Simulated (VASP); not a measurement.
# Rb8Ni12S15 (a cell with a defect) in VASP: relaxation of the atoms with PBEsol

Aim: the relaxation of the atoms of Rb8Ni12S15 (a cell with a defect) with PBEsol.

All numbers are computed with VASP 6.6.1; they aren't measurements. Logs are shortened: lines on timing, memory, paths and dates and some standing lists are left out, and cuts for length are marked.

### Step 1. The cell of the first run

The cell holds a defect, 35 atoms: a = 11.438 Å, b = 11.438 Å, c = 7.399 Å, α = 101.50°, β = 101.50°, γ = 118.95°.

### Step 2. Relaxation of the atoms, PBEsol, collinear spin

The input, INCAR:

```
SYSTEM = Rb8Ni12S15
PREC = Accurate
ENCUT = 520
EDIFF = 1E-6
ISMEAR = 0
SIGMA = 0.01
LREAL = Auto
LASPH = .True.
NELM = 150
ALGO = Normal
ISIF = 2
LWAVE = .False.
LCHARG = .False.
ISPIN = 2
MAGMOM = 0 0 0 0 0 0 0 0 0 0.05 0.05 0.08 0.07 0.05 0.09 0.06 0.09 0.11 0.1 0.08 0.01 0.02 0.01 0.02 0 0 0 0.01 0.03 0 0 0.01 0.02 0.01 0.02
LORBIT = 11
NUPDOWN = 1.0
LMAXMIX = 4
GGA = PS
IBRION = 2
NSW = 100
EDIFFG = -0.01
NELECT = 281.0
NCORE = 4
```

The input, KPOINTS:

```
Automatic mesh
0
Gamma
  1 1 1
  0.25 0.25 0.25
```

The input, POSCAR:

```
Rb8Ni12S15
1.0
    5.8095772300      9.8527732300      0.0000000000
    5.8095772300     -9.8527732300      0.0000000000
   -2.9047886100      0.0000000000     -6.8046882100
Rb Ni S
8 12 15
Direct
    0.1704746900      0.1704746900      0.6818987600
    0.3295253100      0.3295253100      0.3181012400
    0.1704746900      0.6704746900      0.6818987600
    0.3295253100      0.8295253100      0.3181012400
    0.6704746900      0.1704746900      0.6818987600
    0.8295253100      0.3295253100      0.3181012400
    0.6704746900      0.6704746900      0.6818987600
    0.8295253100      0.8295253100      0.3181012400
    0.0000000000      0.0000000000      0.0000000000
    0.2500000000      0.0000000000      0.0000000000
    0.0000000000      0.2500000000      0.0000000000
    0.0000000000      0.5000000000      0.0000000000
    0.2500000000      0.5000000000      0.0000000000
    0.0000000000      0.7500000000      0.0000000000
    0.5000000000      0.0000000000      0.0000000000
    0.7500000000      0.0000000000      0.0000000000
    0.5000000000      0.2500000000      0.0000000000
    0.5000000000      0.5000000000      0.0000000000
    0.7500000000      0.5000000000      0.0000000000
    0.5000000000      0.7500000000      0.0000000000
    0.1360332700      0.4683327400      0.2087320200
    0.0316672600      0.3639667300      0.7912679800
    0.4683327400      0.1360332700      0.2087320200
    0.3639667300      0.0316672600      0.7912679800
    0.1360332700      0.9683327400      0.2087320200
    0.0316672600      0.8639667300      0.7912679800
    0.3639667300      0.5316672600      0.7912679800
    0.6360332700      0.4683327400      0.2087320200
    0.5316672600      0.3639667300      0.7912679800
    0.9683327400      0.1360332700      0.2087320200
    0.8639667300      0.0316672600      0.7912679800
    0.6360332700      0.9683327400      0.2087320200
    0.5316672600      0.8639667300      0.7912679800
    0.9683327400      0.6360332700      0.2087320200
    0.8639667300      0.5316672600      0.7912679800
```

Potentials or basis: VASP PAW PBE potentials, release 64 (Rb_sv, Ni, S).

Launch:

```sh
$ cat potpaw_PBE.64/Rb_sv/POTCAR potpaw_PBE.64/Ni/POTCAR potpaw_PBE.64/S/POTCAR > POTCAR
$ mpirun -np 8 vasp_std > vasp.out
```

OUTCAR:

```text
SYSTEM = Rb8Ni12S15
   PREC = Accurate
   ENCUT = 520
   EDIFF = 1E-6
   ISMEAR = 0
   LREAL = Auto
   LASPH = .True.
   NELM = 150
   ISIF = 2
   ISPIN = 2
   LORBIT = 11
   NUPDOWN = 1.0
   GGA = PS
   IBRION = 2
   NSW = 100
   EDIFFG = -0.01
   NELECT = 281.0

 ion  position               nearest neighbor table
   1  0.170  0.170  0.682-  22 3.36  24 3.36  26 3.42  31 3.42  29 3.42  27 3.42  10 3.59  11 3.59
                            13 3.59  17 3.59  30 3.62  25 3.62   9 3.62  18 3.62   2 3.82   8 3.82
   2  0.330  0.330  0.318-  21 3.36  23 3.36  28 3.42  25 3.42  30 3.42  17 3.59  13 3.59  11 3.59
                            10 3.59  29 3.62  27 3.62  18 3.62   9 3.62   1 3.82   7 3.82   1 4.33
   3  0.170  0.670  0.682-  26 3.36  27 3.36  22 3.42  35 3.42  33 3.42  24 3.42  13 3.59  14 3.59
                            10 3.59  20 3.59  34 3.62  21 3.62  12 3.62  15 3.62   4 3.82   6 3.82
   4  0.330  0.830  0.318-  25 3.36  23 3.42  32 3.42  21 3.42  34 3.42  20 3.59  10 3.59  13 3.59
                            14 3.59  33 3.62  24 3.62  15 3.62  12 3.62   3 3.82   5 3.82   3 4.33
   5  0.670  0.170  0.682-  29 3.36  31 3.36  24 3.42  33 3.42  22 3.42  35 3.42  16 3.59  17 3.59
                            11 3.59  19 3.59  23 3.62  32 3.62  15 3.62  12 3.62   6 3.82   4 3.82
   6  0.830  0.330  0.318-  28 3.36  30 3.36  21 3.42  34 3.42  32 3.42  23 3.42  11 3.59  19 3.59
                            17 3.59  16 3.59  22 3.62  35 3.62  12 3.62  15 3.62   5 3.82   3 3.82
   7  0.670  0.670  0.682-  33 3.36  35 3.36  27 3.42  29 3.42  26 3.42  31 3.42  19 3.59  20 3.59
                            14 3.59  16 3.59  28 3.62  18 3.62   9 3.62   8 3.82   2 3.82   8 4.33
   8  0.830  0.830  0.318-  32 3.36  34 3.36  25 3.42  30 3.42  28 3.42  16 3.59  14 3.59  20 3.59
                            19 3.59  26 3.62  31 3.62   9 3.62  18 3.62   7 3.82   1 3.82   7 4.33
   9  0.000  0.000  0.000-  25 2.18  26 2.18  30 2.18  31 2.18  10 2.86  11 2.86  14 2.86  16 2.86
[... 24 lines left out ...]
  22  0.032  0.364  0.791-  12 2.18  11 2.19  13 2.19   1 3.36   3 3.42   5 3.42   6 3.62
  23  0.468  0.136  0.209-  15 2.18  17 2.19  10 2.19   2 3.36   4 3.42   6 3.42   5 3.62
  24  0.364  0.032  0.791-  15 2.18  10 2.19  17 2.19   1 3.36   5 3.42   3 3.42   4 3.62
  25  0.136  0.968  0.209-   9 2.18  10 2.19  14 2.19   4 3.36   8 3.42   2 3.42   1 3.62
  26  0.032  0.864  0.791-   9 2.18  14 2.19  10 2.19   3 3.36   1 3.42   7 3.42   8 3.62
  27  0.364  0.532  0.791-  18 2.18  13 2.19  20 2.19   3 3.36   7 3.42   1 3.42   2 3.62
  28  0.636  0.468  0.209-  18 2.18  19 2.19  17 2.19   6 3.36   2 3.42   8 3.42   7 3.62
  29  0.532  0.364  0.791-  18 2.18  17 2.19  19 2.19   5 3.36   7 3.42   1 3.42   2 3.62
  30  0.968  0.136  0.209-   9 2.18  11 2.19  16 2.19   6 3.36   8 3.42   2 3.42   1 3.62
  31  0.864  0.032  0.791-   9 2.18  16 2.19  11 2.19   5 3.36   1 3.42   7 3.42   8 3.62
  32  0.636  0.968  0.209-  15 2.18  16 2.19  20 2.19   8 3.36   4 3.42   6 3.42   5 3.62
  33  0.532  0.864  0.791-  15 2.18  20 2.19  16 2.19   7 3.36   5 3.42   3 3.42   4 3.62
  34  0.968  0.636  0.209-  12 2.18  14 2.19  19 2.19   8 3.36   6 3.42   4 3.42   3 3.62
  35  0.864  0.532  0.791-  12 2.18  19 2.19  14 2.19   7 3.36   3 3.42   5 3.42   6 3.62

  LATTYP: Found a base centered monoclinic cell.
 ALAT       =    11.6191544600
 B/A-ratio  =     1.6959535677
 C/A-ratio  =     0.6367722561
 COS(beta)  =    -0.3926050439

  Lattice vectors:

 A1 = (   5.8095772300,   9.8527732300,   0.0000000000)
 A2 = (   5.8095772300,  -9.8527732300,   0.0000000000)
 A3 = (  -2.9047886100,   0.0000000000,  -6.8046882100)

Analysis of symmetry for initial positions (statically):
=====================================================================
 Subroutine PRICEL returns:
 Original cell was already a primitive cell.

 Routine SETGRP: Setting up the symmetry group for a
 base centered monoclinic supercell.

 Subroutine GETGRP returns: Found  1 space group operations
 (whereof  1 operations were pure point group operations)
 out of a pool of  4 trial point group operations.

The static configuration has the point symmetry C_1 .

Analysis of symmetry for dynamics (positions and initial velocities):
=====================================================================
 Subroutine PRICEL returns:
 Original cell was already a primitive cell.

 Routine SETGRP: Setting up the symmetry group for a
 base centered monoclinic supercell.

 Subroutine GETGRP returns: Found  1 space group operations
 (whereof  1 operations were pure point group operations)
 out of a pool of  4 trial point group operations.

The dynamic configuration has the point symmetry C_1 .

Analysis of structural, dynamic, and magnetic symmetry:
=====================================================================
[... 164 lines left out ...]
   NUPDOWN=       1.0000    fix difference up-down
   EMIN   =  10.00;   EMAX   =-10.00  energy-range for DOS
   EFERMI =   0.00;   METHOD = LEGACY
   ISMEAR =     0;   SIGMA  =   0.01  broadening in eV -4-tet -1-fermi 0-gaus
   EFERMI_NEDOS =   21; number of points for ismear=-14 and -15
   IALGO  =     38    algorithm
   IMIX   =      4    mixing-type and parameters
     AMIX     =   0.40;   BMIX     =  1.00
     AMIX_MAG =   1.60;   BMIX_MAG =  1.00
  volume/ion in A,a.u.               =      22.26       150.20
  Fermi-wavevector in a.u.,A,eV,Ry     =   1.165368  2.202227 18.477844  1.358083
  Thomas-Fermi vector in A             =   2.301895
   LORBIT       =     11    0 simple, 1 ext, 2 COOP (PROOUT), +10 PAW based schemes
   GGA     = PS    functional components
   LHFCALC =     F    Hartree Fock is set to
   AEXX    =    0.0000 exact exchange contribution
   IVDW    =     0    specifies the selected vdW correction
   LEPSILON=     F    determine dielectric tensor
   LRPA    =     F    only Hartree local field effects (RPA)
 conjugate gradient relaxation of ions
 spin polarized calculation
 Gauss-broadening in eV      SIGMA  =   0.01
  energy-cutoff  :      520.00
  volume of cell :      779.01
 maximum number of plane-waves:     20984
 NGX is ok and might be reduce to    90
   NGX = 43   NGY = 43   NGZ = 27

--------------------------------------- Ionic step        1  -------------------------------------------

 number of electron     280.9999999 magnetization       0.9999999

 Free energy of the ion-electron system (eV)
  ---------------------------------------------------
  ext. energy  EPLUGINS =         0.00000000
  ---------------------------------------------------
  free energy    TOTEN  =      -176.13023342 eV

  energy without entropy =     -176.13023330  energy(sigma->0) =     -176.13023336

------------------------ aborting loop because EDIFF is reached ----------------------------------------

  FORCE on cell =-STRESS in cart. coord.  units (eV):
  Direction    XX          YY          ZZ          XY          YZ          ZX
  --------------------------------------------------------------------------------------
  -------------------------------------------------------------------------------------
  Total      -12.3353694    -12.6012515     -8.5413258     -0.0419283     -0.4180375      0.0392373
  in kB      -25.3700603    -25.9168980    -17.5668797     -0.0862337     -0.8597745      0.0806991
  external PRESSURE =     -22.9512793 kB  Pullay stress =       0.0000000 kB
[... 188 lines left out ...]
  FREE ENERGIE OF THE ION-ELECTRON SYSTEM (eV)
  ---------------------------------------------------
  free  energy   TOTEN  =      -176.3202980594 eV

  energy  without entropy=     -176.3202980594  energy(sigma->0) =     -176.32029806

[... ionic steps 4 to 25 ...]

--------------------------------------- Ionic step       26  -------------------------------------------

 number of electron     280.9999999 magnetization       1.0000000

------------------------ aborting loop because EDIFF is reached ----------------------------------------
[... 133 lines left out ...]
--------------------------------------- Ionic step       28  -------------------------------------------

 number of electron     280.9999998 magnetization       1.0000000

 Free energy of the ion-electron system (eV)
  ---------------------------------------------------
  ext. energy  EPLUGINS =         0.00000000
  ---------------------------------------------------
  free energy    TOTEN  =      -176.42722888 eV

  energy without entropy =     -176.42722888  energy(sigma->0) =     -176.42722888

 E-fermi :   3.4274     XC(G=0):  -9.2825

 val. band max:        3.3802324882   @ k =   0.2500   0.2500   0.2500
 cond. band min:       3.4840641839   @ k =   0.2500   0.2500   0.2500
 fundamental gap:      0.1038316956
 Fermi energy:         3.4273743137

 spin component 1

 k-point     1 :       0.2500    0.2500    0.2500
  band No.  band energies     occupation
      1     -23.3467      1.00000
      2     -23.2865      1.00000
      3     -23.2807      1.00000
      4     -23.2755      1.00000
      5     -23.2489      1.00000
      6     -23.2452      1.00000
[... 144 lines left out ...]
    151       5.0312      0.00000
    152       5.4044      0.00000
 Fermi energy:         3.4273743137

 spin component 2

 k-point     1 :       0.2500    0.2500    0.2500
  band No.  band energies     occupation
      1     -23.3464      1.00000
      2     -23.2864      1.00000
      3     -23.2806      1.00000
      4     -23.2754      1.00000
      5     -23.2489      1.00000
      6     -23.2453      1.00000
[... 144 lines left out ...]
    151       5.0641      0.00000
    152       5.4273      0.00000
 [bands above 152 left out]

------------------------ aborting loop because EDIFF is reached ----------------------------------------

  FORCE on cell =-STRESS in cart. coord.  units (eV):
  Direction    XX          YY          ZZ          XY          YZ          ZX
  --------------------------------------------------------------------------------------
  -------------------------------------------------------------------------------------
  Total      -12.1047800    -13.3626356     -6.4641234     -0.0267699     -0.4918839     -0.0529358
  in kB      -24.8958087    -27.4828308    -13.2947133     -0.0550574     -1.0116539     -0.1088726
  external PRESSURE =     -21.8911176 kB  Pullay stress =       0.0000000 kB
[... 50 lines left out ...]
  FREE ENERGIE OF THE ION-ELECTRON SYSTEM (eV)
  ---------------------------------------------------
  free  energy   TOTEN  =      -176.4272288767 eV

  energy  without entropy=     -176.4272288767  energy(sigma->0) =     -176.42722888

 reached required accuracy - stopping structural energy minimisation

 total charge

# of ion       s       p       d       tot
------------------------------------------
    1        1.939   5.341   0.031   7.311
    2        1.939   5.341   0.031   7.311
    3        1.939   5.341   0.030   7.310
    4        1.939   5.341   0.031   7.311
    5        1.938   5.342   0.030   7.310
    6        1.938   5.341   0.029   7.309
[... 27 lines left out ...]
   34        1.332   2.342   0.000   3.674
   35        1.334   2.337   0.000   3.671
--------------------------------------------------
tot         41.060  84.430 101.534 227.023

 magnetization (x)

# of ion       s       p       d       tot
------------------------------------------
    1        0.000   0.000  -0.000   0.000
    2       -0.000   0.000  -0.000   0.000
    3       -0.000   0.000   0.000   0.000
    4       -0.000  -0.000   0.000  -0.000
    5       -0.000   0.000   0.000   0.000
    6       -0.000  -0.000  -0.000  -0.000
[... 27 lines left out ...]
   34        0.000   0.010   0.000   0.011
   35        0.001   0.015   0.000   0.016
--------------------------------------------------
tot          0.014   0.176   0.728   0.919
```

Wall time 55 min (8 MPI ranks of Intel Xeon Platinum 8259CL at 2.50GHz (Skylake/Cascade Lake), shared host); peak memory 0.34 GiB.

Results:

```yaml
Free_energy: -176.4272 eV
Energy_gained_by_relaxing: 8.5 meV/atom
Ionic_steps: 28
Largest_force_after_relaxing: 0.007 eV/Å
Net_moment: 1.00 μB per cell
Site_moments: Rb +0.00, -0.00 (each value once); Ni -0.00, +0.04, +0.05, +0.07, +0.08, +0.06, +0.10, +0.09 (each value once); S +0.01, +0.02, +0.00, -0.00, +0.03 (each value once) μB
Valence_electrons_inside_the_program's_atomic_spheres: Rb 7.31; Ni 9.50, 9.48, 9.45, 9.47, 9.41, 9.42 (each value once); S 3.67, 3.70, 3.68 (each value once)
```

Forces on the atoms (eV/Å):
```
Rb   0.000  0.000  0.001
Rb   0.000 -0.002 -0.001
Rb   0.001  0.000 -0.001
Rb  -0.001  0.004  0.001
Rb  -0.001  0.000  0.001
Rb   0.001  0.000 -0.003
Rb   0.000  0.001 -0.002
Rb   0.000 -0.001 -0.001
Ni   0.000  0.001 -0.003
Ni  -0.002 -0.001 -0.004
Ni   0.000 -0.003  0.001
Ni  -0.004  0.002 -0.002
Ni   0.003 -0.002  0.001
Ni   0.002 -0.002 -0.004
Ni   0.002  0.003 -0.001
Ni   0.001 -0.003  0.001
Ni   0.003 -0.002  0.000
Ni  -0.002 -0.001  0.002
Ni  -0.003  0.000  0.000
Ni  -0.004 -0.003 -0.001
S   -0.001  0.000  0.005
S    0.004  0.003  0.003
S    0.001  0.000  0.004
S   -0.002 -0.001 -0.005
S    0.000 -0.001 -0.005
S   -0.001 -0.001 -0.001
S    0.001  0.003 -0.001
S    0.000  0.001  0.002
S    0.000 -0.003  0.006
S    0.000 -0.001  0.003
S    0.001  0.004 -0.002
S    0.001  0.001  0.002
S   -0.003  0.003  0.002
S   -0.002  0.000  0.004
S    0.003 -0.003 -0.003
```

Step by step:
```
step  energy change (eV)  largest force (eV/Å)  pressure (GPa)
   1              0.0000                1.7580           -2.30
   2             -0.1873                0.3452           -2.05
   3             -0.1901                0.3211           -1.99
   4             -0.2220                0.1983           -2.02
   5             -0.2413                0.2572           -2.04
   6             -0.2573                0.1526           -2.11
   7             -0.2606                0.2395           -2.17
   8             -0.2705                0.0986           -2.15
   9             -0.2725                0.2118           -2.13
  10             -0.2805                0.0960           -2.09
  11             -0.2817                0.1578           -2.07
  12             -0.2886                0.0616           -2.16
  13             -0.2904                0.0778           -2.22
  14             -0.2926                0.0549           -2.17
  15             -0.2926                0.0640           -2.18
  16             -0.2938                0.0466           -2.15
  17             -0.2939                0.0514           -2.13
  18             -0.2950                0.0231           -2.19
  19             -0.2952                0.0442           -2.20
  20             -0.2960                0.0442           -2.21
  21             -0.2961                0.0473           -2.22
  22             -0.2965                0.0198           -2.18
  23             -0.2965                0.0202           -2.17
  24             -0.2968                0.0114           -2.17
  25             -0.2968                0.0233           -2.17
  26             -0.2969                0.0121           -2.18
  27             -0.2969                0.0146           -2.19
  28             -0.2970                0.0066           -2.19
```

Final structure:
```yaml
crystal:
  lattice:
    - [5.80958, 9.85277, 0.00000]
    - [5.80958, -9.85277, 0.00000]
    - [-2.90479, 0.00000, -6.80469]
  atoms:
    - { symbol: Rb, position: [0.16765, 0.16605, 0.67907] }
    - { symbol: Rb, position: [0.32800, 0.32766, 0.32249] }
    - { symbol: Rb, position: [0.16633, 0.66960, 0.67311] }
    - { symbol: Rb, position: [0.33104, 0.82859, 0.31817] }
    - { symbol: Rb, position: [0.66931, 0.17050, 0.67717] }
    - { symbol: Rb, position: [0.82792, 0.32785, 0.31285] }
    - { symbol: Rb, position: [0.67606, 0.67171, 0.68273] }
    - { symbol: Rb, position: [0.83299, 0.83256, 0.32162] }
    - { symbol: Ni, position: [0.00118, 0.00047, 0.00231] }
    - { symbol: Ni, position: [0.25392, 0.00052, 0.00267] }
    - { symbol: Ni, position: [0.00474, 0.25349, 0.00241] }
    - { symbol: Ni, position: [0.00754, 0.50523, 0.00288] }
    - { symbol: Ni, position: [0.24840, 0.49742, 0.98114] }
    - { symbol: Ni, position: [0.00114, 0.74756, 0.00228] }
    - { symbol: Ni, position: [0.49610, 0.99304, 0.00266] }
    - { symbol: Ni, position: [0.74744, 0.99579, 0.00212] }
    - { symbol: Ni, position: [0.49712, 0.25613, 0.00522] }
    - { symbol: Ni, position: [0.49532, 0.49988, 0.98695] }
    - { symbol: Ni, position: [0.74560, 0.50485, 0.00479] }
    - { symbol: Ni, position: [0.49407, 0.74287, 0.98107] }
    - { symbol: S, position: [0.15146, 0.47616, 0.21030] }
    - { symbol: S, position: [0.02918, 0.36316, 0.79020] }
    - { symbol: S, position: [0.47205, 0.13864, 0.21168] }
    - { symbol: S, position: [0.37071, 0.03742, 0.79818] }
    - { symbol: S, position: [0.13727, 0.96690, 0.20840] }
    - { symbol: S, position: [0.03425, 0.86422, 0.79556] }
    - { symbol: S, position: [0.36373, 0.53150, 0.78910] }
    - { symbol: S, position: [0.62868, 0.47863, 0.21609] }
    - { symbol: S, position: [0.53112, 0.36366, 0.79181] }
    - { symbol: S, position: [0.96789, 0.13633, 0.21011] }
    - { symbol: S, position: [0.86464, 0.03403, 0.79748] }
    - { symbol: S, position: [0.62894, 0.95352, 0.21055] }
    - { symbol: S, position: [0.53212, 0.86562, 0.78854] }
    - { symbol: S, position: [0.96633, 0.63403, 0.21147] }
    - { symbol: S, position: [0.86142, 0.52837, 0.79811] }
```

Caveat: the k points lie up to 0.92 Å⁻¹ apart, too coarse for converged energies, forces and pressures; the cell carries a net charge on a neutralising background, which shifts energy and pressure; the cell is charged against a uniform background, so pressure and absolute levels hang on convention; the PAW data sets were made with another functional, which shifts forces and pressure a little; the total moment is fixed, so each spin has its own Fermi level and the state may be an excited one.
